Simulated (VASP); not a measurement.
# ScCd (Pm-3m) in VASP: further runs

Runs on ScCd. Level: PBEsol. Tasks: vibrations by perturbation theory.

Everything below comes from runs of VASP 6.6.1. Logs are shortened: lines on timing, memory, paths and dates and some standing lists are left out, and cuts for length are marked.

**1. The cell of the first run**

It takes space group Pm-3m (No. 221, cubic). The conventional cell has a = 3.468 Å, b = 3.468 Å, c = 3.468 Å, α = 90.00°, β = 90.00°, γ = 90.00°. Within 4.0 Å of Sc (site symmetry m-3m) lie 8 Cd at 3.00 Å and 6 Sc at 3.47 Å. Cd (site symmetry m-3m) has 8 Sc at 3.00 Å and 6 Cd at 3.47 Å within 4.0 Å.

**2. Vibrations by perturbation theory, PBEsol (20.85 Å³/atom)**

INCAR reads:

```
SYSTEM = ScCd
ALGO     = Normal         ! electronic algorithm
EDIFF    = 1E-8           ! SCF threshold, eV
ENCUT    = 520            ! plane-wave cutoff, eV
GGA      = PS             ! functional
IBRION   = 8              ! ionic algorithm
ISIF     = 2              ! what is computed and relaxed
ISMEAR   = -1             ! smearing method
LASPH    = .True.         ! aspherical terms in the spheres
LCHARG   = .True.         ! write CHGCAR
LREAL    = .False.        ! projectors in reciprocal space
LWAVE    = .False.        ! write WAVECAR
NBANDS   = 18             ! bands
NELM     = 100            ! most SCF steps
NSW      = 1              ! ionic steps
PREC     = Accurate       ! precision mode
SIGMA    = 0.08           ! smearing width, eV
```

KPOINTS reads:

```
k-points
0
Gamma
  10 10 10
  0 0 0
```

POSCAR reads:

```
ScCd
1.0
    3.4677989914      0.0000000000      0.0000000000
    0.0000000000      3.4677989914      0.0000000000
    0.0000000000      0.0000000000      3.4677989914
Sc Cd
1 1
Direct
    0.5000000000      0.5000000000      0.5000000000
    0.0000000000      0.0000000000      0.0000000000
```

Potentials or basis: VASP PAW PBE potentials, release 64 (Sc_sv, Cd).

Launch:

```console
$ cat potpaw_PBE.64/Sc_sv/POTCAR potpaw_PBE.64/Cd/POTCAR > POTCAR
$ mpirun -np 1 vasp_std > vasp.out
```

OUTCAR:

```text
SYSTEM = ScCd
   EDIFF = 1E-8
   ENCUT = 520
   GGA = PS
   IBRION = 8
   ISIF = 2
   ISMEAR = -1
   LASPH = .True.
   LREAL = .False.
   NELM = 100
   NSW = 1
   PREC = Accurate

 ion  position               nearest neighbor table
   1  0.500  0.500  0.500-   2 3.00   2 3.00   2 3.00   2 3.00   2 3.00   2 3.00   2 3.00   2 3.00

   2  0.000  0.000  0.000-   1 3.00   1 3.00   1 3.00   1 3.00   1 3.00   1 3.00   1 3.00   1 3.00

  LATTYP: Found a simple cubic cell.
 ALAT       =     3.4677989914

  Lattice vectors:

 A1 = (   3.4677989914,   0.0000000000,   0.0000000000)
 A2 = (   0.0000000000,   3.4677989914,   0.0000000000)
 A3 = (   0.0000000000,   0.0000000000,   3.4677989914)

Analysis of symmetry for initial positions (statically):
=====================================================================
 Subroutine PRICEL returns:
 Original cell was already a primitive cell.

 Routine SETGRP: Setting up the symmetry group for a
 simple cubic supercell.

 Subroutine GETGRP returns: Found 48 space group operations
 (whereof 48 operations were pure point group operations)
 out of a pool of 48 trial point group operations.

The static configuration has the point symmetry O_h .

Analysis of symmetry for dynamics (positions and initial velocities):
=====================================================================
 Subroutine PRICEL returns:
 Original cell was already a primitive cell.

 Routine SETGRP: Setting up the symmetry group for a
 simple cubic supercell.

 Subroutine GETGRP returns: Found 48 space group operations
 (whereof 48 operations were pure point group operations)
 out of a pool of 48 trial point group operations.

The dynamic configuration has the point symmetry O_h .

 Subroutine INISYM returns: Found 48 space group operations
 (whereof 48 operations are pure point group operations),
 and found     1 'primitive' translations

----------------------------------------------------------------------------------------

                                     Primitive cell

  volume of cell :      41.7025

  direct lattice vectors                    reciprocal lattice vectors
     3.467798991  0.000000000  0.000000000     0.288367348  0.000000000  0.000000000
     0.000000000  3.467798991  0.000000000     0.000000000  0.288367348  0.000000000
     0.000000000  0.000000000  3.467798991     0.000000000  0.000000000  0.288367348

  length of vectors
     3.467798991  3.467798991  3.467798991     0.288367348  0.288367348  0.288367348

  position of ions in fractional coordinates (direct lattice)
     0.500000000  0.500000000  0.500000000
     0.000000000  0.000000000  0.000000000

  ion indices of the primitive-cell ions
   primitive index   ion index
                 1           1
                 2           2

----------------------------------------------------------------------------------------

 KPOINTS: k-points

Automatic generation of k-mesh.
 Grid dimensions read from file:
 generate k-points for:   10   10   10

 Generating k-lattice:

  Cartesian coordinates                     Fractional coordinates (reciprocal lattice)
     0.028836735  0.000000000  0.000000000     0.100000000  0.000000000  0.000000000
     0.000000000  0.028836735  0.000000000     0.000000000  0.100000000  0.000000000
     0.000000000  0.000000000  0.028836735     0.000000000  0.000000000  0.100000000

  Length of vectors
     0.028836735  0.028836735  0.028836735
[... 74 lines left out ...]
     AMIX_MAG =   1.60;   BMIX_MAG =  1.00
  volume/ion in A,a.u.               =      20.85       140.71
  Fermi-wavevector in a.u.,A,eV,Ry     =   1.342549  2.537050 24.523661  1.802438
  Thomas-Fermi vector in A             =   2.470694
   LORBIT       =      0    0 simple, 1 ext, 2 COOP (PROOUT), +10 PAW based schemes
   GGA     = PS    functional components
   LHFCALC =     F    Hartree Fock is set to
   AEXX    =    0.0000 exact exchange contribution
   IVDW    =     0    specifies the selected vdW correction
   LEPSILON=     F    determine dielectric tensor
   LRPA    =     F    only Hartree local field effects (RPA)
 non-spin polarized calculation
  energy-cutoff  :      520.00
  volume of cell :       41.70
 maximum number of plane-waves:      1141
 NGX is ok and might be reduce to    28
   NGX = 13   NGY = 13   NGZ = 13

--------------------------------------- Ionic step        1  -------------------------------------------

 number of electron      23.0000008 magnetization

 Free energy of the ion-electron system (eV)
  ---------------------------------------------------
  ext. energy  EPLUGINS =         0.00000000
  ---------------------------------------------------
  free energy    TOTEN  =        -8.48884036 eV

  energy without entropy =       -8.44469503  energy(sigma->0) =       -8.46676770

 E-fermi :   3.8259     XC(G=0): -11.0582

 val. band max:        3.8047358068   @ k =   0.2000   0.2000   0.1000
 cond. band min:       3.8295513052   @ k =   0.2000   0.2000   0.2000
 fundamental gap:      0.0248154984
 Fermi energy:         3.8258814903

 k-point     1 :       0.0000    0.0000    0.0000
  band No.  band energies     occupation
      1     -45.8179      2.00000
      2     -24.4827      2.00000
      3     -24.4827      2.00000
      4     -24.4827      2.00000
      5      -5.1010      2.00000
      6      -5.1010      2.00000
[... 481 lines left out ...]
      5      -4.9741      2.00000
      6      -4.7981      2.00000
[... 10 lines left out ...]
     17      10.6046      0.00000
     18      10.9730      0.00000

 [... further k-points ...]

------------------------ aborting loop because EDIFF is reached ----------------------------------------

  FORCE on cell =-STRESS in cart. coord.  units (eV):
  Direction    XX          YY          ZZ          XY          YZ          ZX
  --------------------------------------------------------------------------------------
  -------------------------------------------------------------------------------------
  Total        0.3510846      0.3510846      0.3510846     -0.0000000     -0.0000000      0.0000000
  in kB       13.4884039     13.4884039     13.4884039     -0.0000000     -0.0000000      0.0000000
  external PRESSURE =      13.4884039 kB  Pullay stress =       0.0000000 kB

 VOLUME and BASIS-vectors are now :
 -----------------------------------------------------------------------------
  energy-cutoff  :      520.00
  volume of cell :       41.70
      direct lattice vectors                 reciprocal lattice vectors
     3.467798991  0.000000000  0.000000000     0.288367348  0.000000000  0.000000000
     0.000000000  3.467798991  0.000000000     0.000000000  0.288367348  0.000000000
     0.000000000  0.000000000  3.467798991     0.000000000  0.000000000  0.288367348

 POSITION                                       TOTAL-FORCE (eV/Angst)
 -----------------------------------------------------------------------------------
      1.73390      1.73390      1.73390         0.000000      0.000000      0.000000
      0.00000      0.00000      0.00000         0.000000      0.000000      0.000000
 -----------------------------------------------------------------------------------
    total drift:                                0.000000      0.000000      0.000000

  FREE ENERGIE OF THE ION-ELECTRON SYSTEM (eV)
  ---------------------------------------------------
  free  energy   TOTEN  =        -8.4888403614 eV

  energy  without entropy=       -8.4446950316  energy(sigma->0) =       -8.46676770

[... ionic steps 2 to 3 ...]

--------------------------------------- Ionic step        4  -------------------------------------------

------------------------ aborting loop because EDIFF is reached ----------------------------------------

[... ionic steps 5 to 6 ...]

--------------------------------------- Ionic step        7  -------------------------------------------

 Free energy of the ion-electron system (eV)
  ---------------------------------------------------
  ---------------------------------------------------
  free energy    TOTEN  =        -0.42471051 eV

  energy without entropy =       -0.42471050

------------------------ aborting loop because EDIFF is reached ----------------------------------------

 INTERNAL STRAIN TENSOR  FOR ION    2  DIRECTION 1   (eV/Angst):
 -----------------------------------------------------------------------------
     0.01625  0.00000  0.00000
     0.00000 -0.00258  0.00000
     0.00000  0.00000 -0.00258

 INTERNAL STRAIN TENSOR FOR ION    2 for displacements in x,y,z  (eV/Angst):
          X           Y           Z          XY          YZ          ZX
  --------------------------------------------------------------------------------
  x     0.00000     0.00000     0.00000     0.00000     0.00000     0.00000
  y     0.00000     0.00000     0.00000     0.00000     0.00000     0.00000
  z     0.00000     0.00000     0.00000     0.00000     0.00000     0.00000

 SECOND DERIVATIVES (NOT SYMMETRIZED)
 ------------------------------------
               1X          1Y          1Z          2X          2Y          2Z
  1X    -3.928165    0.000000    0.000000    3.928165   -0.000000   -0.000000
  1Y    -0.000000   -3.928165    0.000000    0.000000    3.928165   -0.000000
  1Z    -0.000000   -0.000000   -3.928165    0.000000    0.000000    3.928165
  2X     3.951068   -0.000000    0.000000   -3.951068    0.000000   -0.000000
  2Y     0.000000    3.951068    0.000000   -0.000000   -3.951068   -0.000000
  2Z    -0.000000    0.000000    3.951068    0.000000   -0.000000   -3.951068

 Eigenvectors and eigenvalues of the dynamical matrix
 ----------------------------------------------------

   1 f  =    5.472250 THz    34.383163 2PiTHz  182.534623 cm-1    22.631399 meV
             X         Y         Z           dx          dy          dz
      1.733899  1.733899  1.733899     0.000000    0.844473    0.000000
      0.000000  0.000000  0.000000     0.000000   -0.535598    0.000000
[... 21 lines left out ...]
   6 f/i=    0.007194 THz     0.045204 2PiTHz    0.239978 cm-1     0.029754 meV
             X         Y         Z           dx          dy          dz
      1.733899  1.733899  1.733899    -0.275782   -0.304868    0.343314
      0.000000  0.000000  0.000000    -0.434824   -0.480683    0.541302

--------------------------------------------------------------------------------------------------------

 ELASTIC MODULI CONTR FROM IONIC RELAXATION (kBar)
 Direction    XX          YY          ZZ          XY          YZ          ZX
 --------------------------------------------------------------------------------
 XX           0.0000      0.0000      0.0000      0.0000      0.0000      0.0000
 YY           0.0000      0.0000      0.0000      0.0000      0.0000      0.0000
 ZZ           0.0000      0.0000      0.0000      0.0000      0.0000      0.0000
 XY           0.0000      0.0000      0.0000      0.0000      0.0000      0.0000
 YZ           0.0000      0.0000      0.0000      0.0000      0.0000      0.0000
 ZX           0.0000      0.0000      0.0000      0.0000      0.0000      0.0000
 --------------------------------------------------------------------------------
```

Run time: 5.7 min. Hardware: 1 thread of Intel Xeon 8259CL, shared host; peak memory 0.37 GiB.

Results:

* Highest phonon frequency at Γ: 183 cm⁻¹

Phonon frequencies in cm⁻¹ (negative: imaginary):
| q point | frequencies |
| --- | --- |
| (0.000, 0.000, 0.000) | 0 0 0 183 183 183 |

Caveat: the cell stands under pressure or tension, which shifts response properties; the PAW data sets were made with another functional, which shifts forces and pressure a little.

**3. Vibrations by perturbation theory, PBEsol**

This run uses another cell than the first one, of 21.17 Å³/atom.

INCAR reads:

```
SYSTEM = ScCd
PREC = Accurate ; ENCUT = 520
EDIFF = 1E-8 ; ISMEAR = -1
SIGMA = 0.08 ; LREAL = .FALSE.
LASPH = .TRUE. ; NELM = 100
ALGO = Normal ; ISIF = 2
LWAVE = .FALSE. ; LCHARG = .FALSE.
GGA = PS ; IBRION = 8
NSW = 1
```

KPOINTS reads:

```
Automatic mesh
0
G
  10 10 10
  0 0 0
```

POSCAR reads:

```
ScCd
1.0
    3.4853134249      0.0000000000      0.0000000000
    0.0000000000      3.4853134249      0.0000000000
    0.0000000000      0.0000000000      3.4853134249
Sc Cd
1 1
Direct
    0.5000000000      0.5000000000      0.5000000000
    0.0000000000      0.0000000000      0.0000000000
```

Potentials or basis: VASP PAW PBE potentials, release 64 (Sc_sv, Cd).

Launch:

```console
$ cat potpaw_PBE.64/Sc_sv/POTCAR potpaw_PBE.64/Cd/POTCAR > POTCAR
$ mpirun -np 1 vasp_std > vasp.out
```

OUTCAR:

```text
SYSTEM = ScCd
   PREC = Accurate
   ENCUT = 520
   EDIFF = 1E-8
   ISMEAR = -1
   LREAL = .FALSE.
   LASPH = .TRUE.
   NELM = 100
   ISIF = 2
   GGA = PS
   IBRION = 8
   NSW = 1

 ion  position               nearest neighbor table
   1  0.500  0.500  0.500-   2 3.02   2 3.02   2 3.02   2 3.02   2 3.02   2 3.02   2 3.02   2 3.02

   2  0.000  0.000  0.000-   1 3.02   1 3.02   1 3.02   1 3.02   1 3.02   1 3.02   1 3.02   1 3.02

  LATTYP: Found a simple cubic cell.
 ALAT       =     3.4853134249

  Lattice vectors:

 A1 = (   3.4853134249,   0.0000000000,   0.0000000000)
 A2 = (   0.0000000000,   3.4853134249,   0.0000000000)
 A3 = (   0.0000000000,   0.0000000000,   3.4853134249)

Analysis of symmetry for initial positions (statically):
=====================================================================
 Subroutine PRICEL returns:
 Original cell was already a primitive cell.

 Routine SETGRP: Setting up the symmetry group for a
 simple cubic supercell.

 Subroutine GETGRP returns: Found 48 space group operations
 (whereof 48 operations were pure point group operations)
 out of a pool of 48 trial point group operations.

The static configuration has the point symmetry O_h .

Analysis of symmetry for dynamics (positions and initial velocities):
=====================================================================
 Subroutine PRICEL returns:
 Original cell was already a primitive cell.

 Routine SETGRP: Setting up the symmetry group for a
 simple cubic supercell.

 Subroutine GETGRP returns: Found 48 space group operations
 (whereof 48 operations were pure point group operations)
 out of a pool of 48 trial point group operations.

The dynamic configuration has the point symmetry O_h .
[... 614 lines left out ...]
    total drift:                               -0.000000      0.000000      0.000000

  FREE ENERGIE OF THE ION-ELECTRON SYSTEM (eV)
  ---------------------------------------------------
  free  energy   TOTEN  =        -8.4919655492 eV

  energy  without entropy=       -8.4478644161  energy(sigma->0) =       -8.46991498

[... ionic steps 2 to 3 ...]

--------------------------------------- Ionic step        4  -------------------------------------------

------------------------ aborting loop because EDIFF is reached ----------------------------------------

[... ionic steps 5 to 6 ...]

--------------------------------------- Ionic step        7  -------------------------------------------

 Free energy of the ion-electron system (eV)
  ---------------------------------------------------
  ---------------------------------------------------
  free energy    TOTEN  =        -0.42497367 eV

  energy without entropy =       -0.42497366

------------------------ aborting loop because EDIFF is reached ----------------------------------------

 INTERNAL STRAIN TENSOR  FOR ION    2  DIRECTION 1   (eV/Angst):
 -----------------------------------------------------------------------------
     0.01632  0.00000  0.00000
     0.00000 -0.00282 -0.00000
     0.00000 -0.00000 -0.00282

 INTERNAL STRAIN TENSOR FOR ION    2 for displacements in x,y,z  (eV/Angst):
          X           Y           Z          XY          YZ          ZX
  --------------------------------------------------------------------------------
  x     0.00000     0.00000     0.00000     0.00000     0.00000     0.00000
  y     0.00000     0.00000     0.00000     0.00000     0.00000     0.00000
  z     0.00000     0.00000     0.00000     0.00000     0.00000     0.00000

 SECOND DERIVATIVES (NOT SYMMETRIZED)
 ------------------------------------
               1X          1Y          1Z          2X          2Y          2Z
  1X    -3.719184    0.000000    0.000000    3.719184    0.000000    0.000000
  1Y     0.000000   -3.719184    0.000000    0.000000    3.719184    0.000000
  1Z     0.000000    0.000000   -3.719184    0.000000    0.000000    3.719184
  2X     3.752318   -0.000000   -0.000000   -3.752318    0.000000    0.000000
  2Y    -0.000000    3.752318    0.000000    0.000000   -3.752318   -0.000000
  2Z     0.000000    0.000000    3.752318   -0.000000   -0.000000   -3.752318

 Eigenvectors and eigenvalues of the dynamical matrix
 ----------------------------------------------------

   1 f  =    5.327040 THz    33.470780 2PiTHz  177.690933 cm-1    22.030858 meV
             X         Y         Z           dx          dy          dz
      1.742657  1.742657  1.742657    -0.844102    0.000000    0.000000
      0.000000  0.000000  0.000000     0.536182   -0.000000    0.000000
[... 21 lines left out ...]
   6 f/i=    0.010692 THz     0.067182 2PiTHz    0.356656 cm-1     0.044220 meV
             X         Y         Z           dx          dy          dz
      1.742657  1.742657  1.742657    -0.000000    0.154589   -0.513414
      0.000000  0.000000  0.000000    -0.000000    0.243367   -0.808258

--------------------------------------------------------------------------------------------------------

 ELASTIC MODULI CONTR FROM IONIC RELAXATION (kBar)
 Direction    XX          YY          ZZ          XY          YZ          ZX
 --------------------------------------------------------------------------------
 XX           0.0000      0.0000      0.0000      0.0000      0.0000      0.0000
 YY           0.0000      0.0000      0.0000      0.0000      0.0000      0.0000
 ZZ           0.0000      0.0000      0.0000      0.0000      0.0000      0.0000
 XY           0.0000      0.0000      0.0000      0.0000      0.0000      0.0000
 YZ           0.0000      0.0000      0.0000      0.0000      0.0000      0.0000
 ZX           0.0000      0.0000      0.0000      0.0000      0.0000      0.0000
 --------------------------------------------------------------------------------
```

stdout:

```text
POSCAR found type information on POSCAR ScCd
 POSCAR found :  2 types and       2 ions
 scaLAPACK will be used
 -----------------------------------------------------------------------------
|                                                                             |
|                                                                             |
|     You enforced a specific xc type in the INCAR file but a different       |
|     I HOPE YOU KNOW WHAT YOU ARE DOING!                                     |
|                                                                             |
 -----------------------------------------------------------------------------

 LDA part: xc-table for (Slater+PW92), standard interpolation
 POSCAR, INCAR and KPOINTS ok, starting setup
 FFT: planning ... GRIDC
 FFT: planning ... GRID_SOFT
 FFT: planning ... GRID
 WAVECAR not read
 entering main loop
 Linear response reoptimize wavefunctions to high precision
 Linear response DOF=           2
 Linear response progress:
 first order change of Fermi-energy   0.75362E-03
 force on displaced ion       1 direction 1 :  -3.719   0.000  -0.000
 Linear response progress:
 first order change of Fermi-energy  -0.40610E-03
 force on displaced ion       2 direction 1 :  -3.752   0.000  -0.000
 Linear response finished
```

It took 6.5 min on 1 thread of Intel Xeon 8259CL, shared host; peak memory 0.33 GiB.

Results:

| Item | Value |
| --- | --- |
| Highest phonon frequency at Γ | 178 cm⁻¹ |

Phonon frequencies in cm⁻¹ (negative: imaginary):
```
              q point        frequencies
(0.000, 0.000, 0.000)  0 0 0 178 178 178
```

Caveat: the PAW data sets were made with another functional, which shifts forces and pressure a little.

[end of part 1 of 2]
